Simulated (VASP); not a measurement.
# YS (Fm-3m) in VASP: notebook

The runs below take YS through single point, with r2SCAN.

Everything below comes from runs of VASP 6.6.1. Logs are shortened: lines on timing, memory, paths and dates and some standing lists are left out, and cuts for length are marked.

## 1. The cell of the first run

It takes space group Fm-3m (No. 225, cubic). The conventional cell has a = 5.413 Å, b = 5.413 Å, c = 5.413 Å, α = 90.00°, β = 90.00°, γ = 90.00°. Y (site symmetry m-3m) has 6 S at 2.71 Å within 3.6 Å. Within 3.6 Å of S (site symmetry m-3m) lie 6 Y at 2.71 Å.

## 2. Single point, r2SCAN (19.83 Å³/atom)

File POSCAR:

```
YS
1.0
    0.0000000000      2.7066923942      2.7066923942
    2.7066923942      0.0000000000      2.7066923942
    2.7066923942      2.7066923942      0.0000000000
Y S
1 1
Direct
    0.5000000000      0.5000000000      0.5000000000
    0.0000000000      0.0000000000      0.0000000000
```

File INCAR.step1:

```
SYSTEM = YS
ALGO = Normal ; EDIFF = 1E-5
ENCUT = 550 ; GGA = PE
GGA_COMPAT = .False. ; ISMEAR = 0
LASPH = .True. ; LCHARG = .False.
LREAL = .False. ; LWAVE = .True.
NBANDS = 16 ; NELM = 120
PREC = Accurate ; SIGMA = 0.1
```

File INCAR.step2:

```
SYSTEM = YS
ALGO = Normal ; EDIFF = 1E-6
ENCUT = 550 ; GGA_COMPAT = .False.
ISIF = 2 ; ISMEAR = 0
ISTART = 1 ; LASPH = .True.
LCHARG = .False. ; LMIXTAU = .True.
LREAL = .False. ; LWAVE = .False.
METAGGA = R2SCAN ; NBANDS = 16
NELM = 120 ; PREC = Accurate
SIGMA = 0.1
```

File KPOINTS:

```
k-points
0
Gamma
  14 14 14
  0 0 0
```

Potentials or basis: VASP PAW PBE potentials, release 64 (Y_sv, S).

Run with:

```
$ cat potpaw_PBE.64/Y_sv/POTCAR potpaw_PBE.64/S/POTCAR > POTCAR
$ cp INCAR.step1 INCAR
$ mpirun -np 1 vasp_std > vasp.out
$ cp INCAR.step2 INCAR
$ mpirun -np 1 vasp_std > vasp.out
```

OUTCAR:

```text
SYSTEM = YS
   EDIFF = 1E-6
   ENCUT = 550
   ISIF = 2
   ISMEAR = 0
   ISTART = 1
   LASPH = .True.
   LREAL = .False.
   METAGGA = R2SCAN
   NELM = 120
   PREC = Accurate

 ion  position               nearest neighbor table
   1  0.500  0.500  0.500-   2 2.71   2 2.71   2 2.71   2 2.71   2 2.71   2 2.71
   2  0.000  0.000  0.000-   1 2.71   1 2.71   1 2.71   1 2.71   1 2.71   1 2.71

  LATTYP: Found a face centered cubic cell.
 ALAT       =     5.4133847884

  Lattice vectors:

 A1 = (   0.0000000000,   2.7066923942,   2.7066923942)
 A2 = (   2.7066923942,   0.0000000000,   2.7066923942)
 A3 = (   2.7066923942,   2.7066923942,   0.0000000000)

Analysis of symmetry for initial positions (statically):
=====================================================================
 Subroutine PRICEL returns:
 Original cell was already a primitive cell.

 Routine SETGRP: Setting up the symmetry group for a
 face centered cubic supercell.

 Subroutine GETGRP returns: Found 48 space group operations
 (whereof 48 operations were pure point group operations)
 out of a pool of 48 trial point group operations.

The static configuration has the point symmetry O_h .

Analysis of symmetry for dynamics (positions and initial velocities):
=====================================================================
 Subroutine PRICEL returns:
 Original cell was already a primitive cell.

 Routine SETGRP: Setting up the symmetry group for a
 face centered cubic supercell.

 Subroutine GETGRP returns: Found 48 space group operations
 (whereof 48 operations were pure point group operations)
 out of a pool of 48 trial point group operations.

The dynamic configuration has the point symmetry O_h .

 Subroutine INISYM returns: Found 48 space group operations
 (whereof 48 operations are pure point group operations),
 and found     1 'primitive' translations

----------------------------------------------------------------------------------------

                                     Primitive cell

  volume of cell :      39.6595

  direct lattice vectors                    reciprocal lattice vectors
     0.000000000  2.706692394  2.706692394    -0.184727308  0.184727308  0.184727308
     2.706692394  0.000000000  2.706692394     0.184727308 -0.184727308  0.184727308
     2.706692394  2.706692394  0.000000000     0.184727308  0.184727308 -0.184727308

  length of vectors
     3.827841093  3.827841093  3.827841093     0.319957083  0.319957083  0.319957083

  position of ions in fractional coordinates (direct lattice)
     0.500000000  0.500000000  0.500000000
     0.000000000  0.000000000  0.000000000

  ion indices of the primitive-cell ions
   primitive index   ion index
                 1           1
                 2           2

----------------------------------------------------------------------------------------

 KPOINTS: k-points

Automatic generation of k-mesh.
 Grid dimensions read from file:
 generate k-points for:   14   14   14

 Generating k-lattice:

  Cartesian coordinates                     Fractional coordinates (reciprocal lattice)
    -0.013194808  0.013194808  0.013194808     0.071428571  0.000000000  0.000000000
     0.013194808 -0.013194808  0.013194808     0.000000000  0.071428571  0.000000000
     0.013194808  0.013194808 -0.013194808     0.000000000  0.000000000  0.071428571

  Length of vectors
     0.022854077  0.022854077  0.022854077

  Shift w.r.t. Gamma in fractional coordinates (k-lattice)
     0.000000000  0.000000000  0.000000000

 Subroutine IBZKPT returns following result:
 ===========================================

 Found    104 irreducible k-points:

 Following reciprocal coordinates:
            Coordinates               Weight
  0.000000  0.000000  0.000000      1.000000
  0.071429  0.000000  0.000000      8.000000
  0.142857  0.000000  0.000000      8.000000
  0.214286  0.000000  0.000000      8.000000
  0.285714  0.000000  0.000000      8.000000
  0.357143  0.000000  0.000000      8.000000
[... 16 lines left out ...]
  0.214286  0.142857  0.000000     24.000000
  0.285714  0.142857  0.000000     24.000000
 [... further k-points ...]
   k-points           NKPTS =    104   k-points in BZ     NKDIM =    104   number of bands    NBANDS=     16
   number of dos      NEDOS =    301   number of ions     NIONS =      2
   total plane-waves  NPLWV =  27000
   dimension x,y,z NGX =    30 NGY =   30 NGZ =   30
   dimension x,y,z NGXF=    60 NGYF=   60 NGZF=   60
   ions per type =               1   1
   NGX,Y,Z   is equivalent  to a cutoff of  13.03, 13.03, 13.03 a.u.
   NGXF,Y,Z  is equivalent  to a cutoff of  26.06, 26.06, 26.06 a.u.
 SYSTEM =  YS
   PREC   = accura    normal or accurate (medium, high low for compatibility)
   ISTART =      1    job   : 0-new  1-cont  2-samecut
   ICHARG =      0    charge: 1-file 2-atom 10-const
   ISPIN  =      1    spin polarized calculation?
   LNONCOLLINEAR =      F non collinear calculations
   LSORBIT =      F    spin-orbit coupling
   LASPH  =      T    aspherical Exc in radial PAW
   ENCUT  =  550.0 eV  40.42 Ry    6.36 a.u.   7.32  7.32  7.32*2*pi/ulx,y,z
   NELM   =    120;   NELMIN=  2; NELMDL=  0     # of ELM steps
   EDIFF  = 0.1E-05   stopping-criterion for ELM
   LREAL  =      F    real-space projection
   EDIFFG = 0.1E-04   stopping-criterion for IOM
   NSW    =      0    number of steps for IOM
   IBRION =     -1    ionic relax: 0-MD 1-quasi-New 2-CG
   NFREE  =      0    steps in history (QN), initial steepest desc. (CG)
   ISIF   =      2    stress and relaxation
   ISYM   =      2    0-nonsym 1-usesym 2-fastsym
   POTIM  = 0.5000    time-step for ionic-motion
   TEBEG  =    0.0;   TEEND  =   0.0 temperature during run
   PSTRESS=    0.0 pullay stress
   NELECT =      17.0000    total number of electrons
   NUPDOWN=      -1.0000    fix difference up-down
   EMIN   =  10.00;   EMAX   =-10.00  energy-range for DOS
   EFERMI =   0.00;   METHOD = LEGACY
   ISMEAR =     0;   SIGMA  =   0.10  broadening in eV -4-tet -1-fermi 0-gaus
   EFERMI_NEDOS =   21; number of points for ismear=-14 and -15
   IALGO  =     38    algorithm
   IMIX   =      4    mixing-type and parameters
     AMIX     =   0.40;   BMIX     =  1.00
     AMIX_MAG =   1.60;   BMIX_MAG =  1.00
  volume/ion in A,a.u.               =      19.83       133.82
  Fermi-wavevector in a.u.,A,eV,Ry     =   1.234361  2.332604 20.730481  1.523647
  Thomas-Fermi vector in A             =   2.369054
   LORBIT       =      0    0 simple, 1 ext, 2 COOP (PROOUT), +10 PAW based schemes
   METAGGA = R2SCAN    functional components
   LHFCALC =     F    Hartree Fock is set to
   AEXX    =    0.0000 exact exchange contribution
   IVDW    =     0    specifies the selected vdW correction
   LEPSILON=     F    determine dielectric tensor
   LRPA    =     F    only Hartree local field effects (RPA)
 non-spin polarized calculation
 Gauss-broadening in eV      SIGMA  =   0.10
  energy-cutoff  :      550.00
  volume of cell :       39.66
 maximum number of plane-waves:      1211
 NGX is ok and might be reduce to    30
   NGX = 15   NGY = 15   NGZ = 15

 number of electron      17.0000001 magnetization

 Free energy of the ion-electron system (eV)
  ---------------------------------------------------
  ext. energy  EPLUGINS =         0.00000000
  ---------------------------------------------------
  free energy    TOTEN  =       -32.78443077 eV

  energy without entropy =      -32.77902105  energy(sigma->0) =      -32.78172591

 E-fermi :   7.4382     XC(G=0): -11.2714

 val. band max:        7.4308776397   @ k =   0.5000   0.2143   0.0000
 cond. band min:       7.4512226912   @ k =   0.1429   0.0000   0.0000
 fundamental gap:      0.0203450515
 Fermi energy:         7.4381820049

 k-point     1 :       0.0000    0.0000    0.0000
  band No.  band energies     occupation
      1     -37.5147      2.00000
      2     -16.7977      2.00000
      3     -16.7977      2.00000
      4     -16.7977      2.00000
      5      -8.7857      2.00000
      6       3.5272      2.00000
[... 8 lines left out ...]
     15      14.6914      0.00000
     16      20.5836      0.00000

 k-point     2 :       0.0714    0.0000    0.0000
  band No.  band energies     occupation
      1     -37.5129      2.00000
      2     -16.8272      2.00000
      3     -16.7995      2.00000
      4     -16.7995      2.00000
      5      -8.7185      2.00000
      6       3.2308      2.00000
[... 8 lines left out ...]
     15      14.9506      0.00000
     16      20.0897      0.00000

 k-point     3 :       0.1429    0.0000    0.0000
  band No.  band energies     occupation
      1     -37.5076      2.00000
      2     -16.9080      2.00000
      3     -16.8045      2.00000
      4     -16.8045      2.00000
      5      -8.5283      2.00000
      6       2.5293      2.00000
[... 8 lines left out ...]
     15      15.6328      0.00000
     16      19.0675      0.00000

 k-point     4 :       0.2143    0.0000    0.0000
  band No.  band energies     occupation
      1     -37.5000      2.00000
      2     -17.0207      2.00000
      3     -16.8116      2.00000
      4     -16.8116      2.00000
      5      -8.2472      2.00000
      6       1.7000      2.00000
[... 8 lines left out ...]
     15      16.2423      0.00000
     16      18.3177      0.00000

 k-point     5 :       0.2857    0.0000    0.0000
  band No.  band energies     occupation
      1     -37.4915      2.00000
      2     -17.1408      2.00000
      3     -16.8196      2.00000
      4     -16.8196      2.00000
      5      -7.9229      2.00000
      6       0.9105      2.00000
[... 8 lines left out ...]
     15      16.1516      0.00000
     16      16.9760      0.00000

 k-point     6 :       0.3571    0.0000    0.0000
  band No.  band energies     occupation
      1     -37.4839      2.00000
      2     -17.2448      2.00000
      3     -16.8266      2.00000
      4     -16.8266      2.00000
      5      -7.6149      2.00000
      6       0.2618      2.00000
[... 8 lines left out ...]
     15      15.6790      0.00000
     16      15.6790      0.00000

 k-point     7 :       0.4286    0.0000    0.0000
  band No.  band energies     occupation
      1     -37.4786      2.00000
      2     -17.3147      2.00000
      3     -16.8315      2.00000
      4     -16.8315      2.00000
      5      -7.3896      2.00000
      6      -0.1686      2.00000
[... 8 lines left out ...]
     15      14.6731      0.00000
     16      14.6731      0.00000

 k-point     8 :       0.5000    0.0000    0.0000
  band No.  band energies     occupation
      1     -37.4767      2.00000
      2     -17.3393      2.00000
      3     -16.8333      2.00000
      4     -16.8333      2.00000
      5      -7.3061      2.00000
      6      -0.3204      2.00000
[... 8 lines left out ...]
     15      14.4009      0.00000
     16      14.4009      0.00000

 k-point     9 :       0.0714    0.0714    0.0000
  band No.  band energies     occupation
      1     -37.5122      2.00000
      2     -16.8266      2.00000
      3     -16.8051      2.00000
      4     -16.8051      2.00000
      5      -8.6984      2.00000
      6       2.9763      2.00000
[... 8 lines left out ...]
     15      15.0346      0.00000
     16      19.9354      0.00000
[... 172 lines left out ...]
 k-point    19 :      -0.2143    0.0714    0.0000
  band No.  band energies     occupation
      1     -37.4959      2.00000
      2     -17.0633      2.00000
      3     -16.8377      2.00000
      4     -16.8068      2.00000
      5      -8.1141      2.00000
      6       1.3244      2.00000
[... 8 lines left out ...]
     15      16.3065      0.00000
     16      17.1231      0.00000

 k-point    20 :      -0.1429    0.0714    0.0000
  band No.  band energies     occupation
      1     -37.5038      2.00000
      2     -16.9529      2.00000
      3     -16.8263      2.00000
      4     -16.8005      2.00000
      5      -8.3989      2.00000
      6       2.0620      2.00000
[... 8 lines left out ...]
     15      16.0606      0.00000
     16      18.0360      0.00000

 k-point    21 :      -0.0714    0.0714    0.0000
  band No.  band energies     occupation
      1     -37.5099      2.00000
      2     -16.8675      2.00000
      3     -16.8127      2.00000
      4     -16.7979      2.00000
      5      -8.6126      2.00000
      6       2.7568      2.00000
[... 8 lines left out ...]
     15      15.3524      0.00000
     16      19.2445      0.00000

 k-point    22 :       0.1429    0.1429    0.0000
  band No.  band energies     occupation
      1     -37.5053      2.00000
      2     -16.9008      2.00000
      3     -16.8257      2.00000
      4     -16.8257      2.00000
      5      -8.4779      2.00000
      6       1.9805      2.00000
[... 8 lines left out ...]
     15      15.9495      0.00000
     16      18.6804      0.00000

 k-point    23 :       0.2143    0.1429    0.0000
  band No.  band energies     occupation
      1     -37.4996      2.00000
      2     -16.9698      2.00000
      3     -16.8387      2.00000
      4     -16.8333      2.00000
      5      -8.3092      2.00000
      6       1.5005      2.00000
[... 8 lines left out ...]
     15      16.5670      0.00000
     16      17.8387      0.00000

 k-point    24 :       0.2857    0.1429    0.0000
  band No.  band energies     occupation
      1     -37.4922      2.00000
      2     -17.0652      2.00000
      3     -16.8498      2.00000
      4     -16.8408      2.00000
      5      -8.0806      2.00000
      6       1.0465      2.00000
[... 8 lines left out ...]
     15      16.3577      0.00000
     16      16.9537      0.00000

 [... further k-points ...]

------------------------ aborting loop because EDIFF is reached ----------------------------------------

  FORCE on cell =-STRESS in cart. coord.  units (eV):
  Direction    XX          YY          ZZ          XY          YZ          ZX
  --------------------------------------------------------------------------------------
  -------------------------------------------------------------------------------------
  Total        1.7216754      1.7216754      1.7216754      0.0000000     -0.0000000      0.0000000
  in kB       69.5528876     69.5528876     69.5528876      0.0000000     -0.0000000      0.0000000
  external PRESSURE =      69.5528876 kB  Pullay stress =       0.0000000 kB

 VOLUME and BASIS-vectors are now :
 -----------------------------------------------------------------------------
  energy-cutoff  :      550.00
  volume of cell :       39.66
      direct lattice vectors                 reciprocal lattice vectors
     0.000000000  2.706692394  2.706692394    -0.184727308  0.184727308  0.184727308
     2.706692394  0.000000000  2.706692394     0.184727308 -0.184727308  0.184727308
     2.706692394  2.706692394  0.000000000     0.184727308  0.184727308 -0.184727308

 POSITION                                       TOTAL-FORCE (eV/Angst)
 -----------------------------------------------------------------------------------
      2.70669      2.70669      2.70669        -0.000000     -0.000000     -0.000000
      0.00000      0.00000      0.00000         0.000000      0.000000      0.000000
 -----------------------------------------------------------------------------------
    total drift:                               -0.000000     -0.000000      0.000000

  FREE ENERGIE OF THE ION-ELECTRON SYSTEM (eV)
  ---------------------------------------------------
  free  energy   TOTEN  =       -32.7844307693 eV

  energy  without entropy=      -32.7790210511  energy(sigma->0) =      -32.78172591
```

Run time: 6.7 min. Hardware: 1 thread of Intel Xeon Platinum 8488C (Sapphire Rapids), shared host; peak memory 0.24 GiB.

Results:

```
Free energy            : -32.7844 eV
Pressure               : 7.0 GPa
Band gap on the k mesh : zero (an odd number of electrons rules out a gap without spin polarisation)
```

Caveat: the cell stands under pressure; the PAW data sets were made with another functional, which shifts forces and pressure a little.

[end of part 1 of 2]
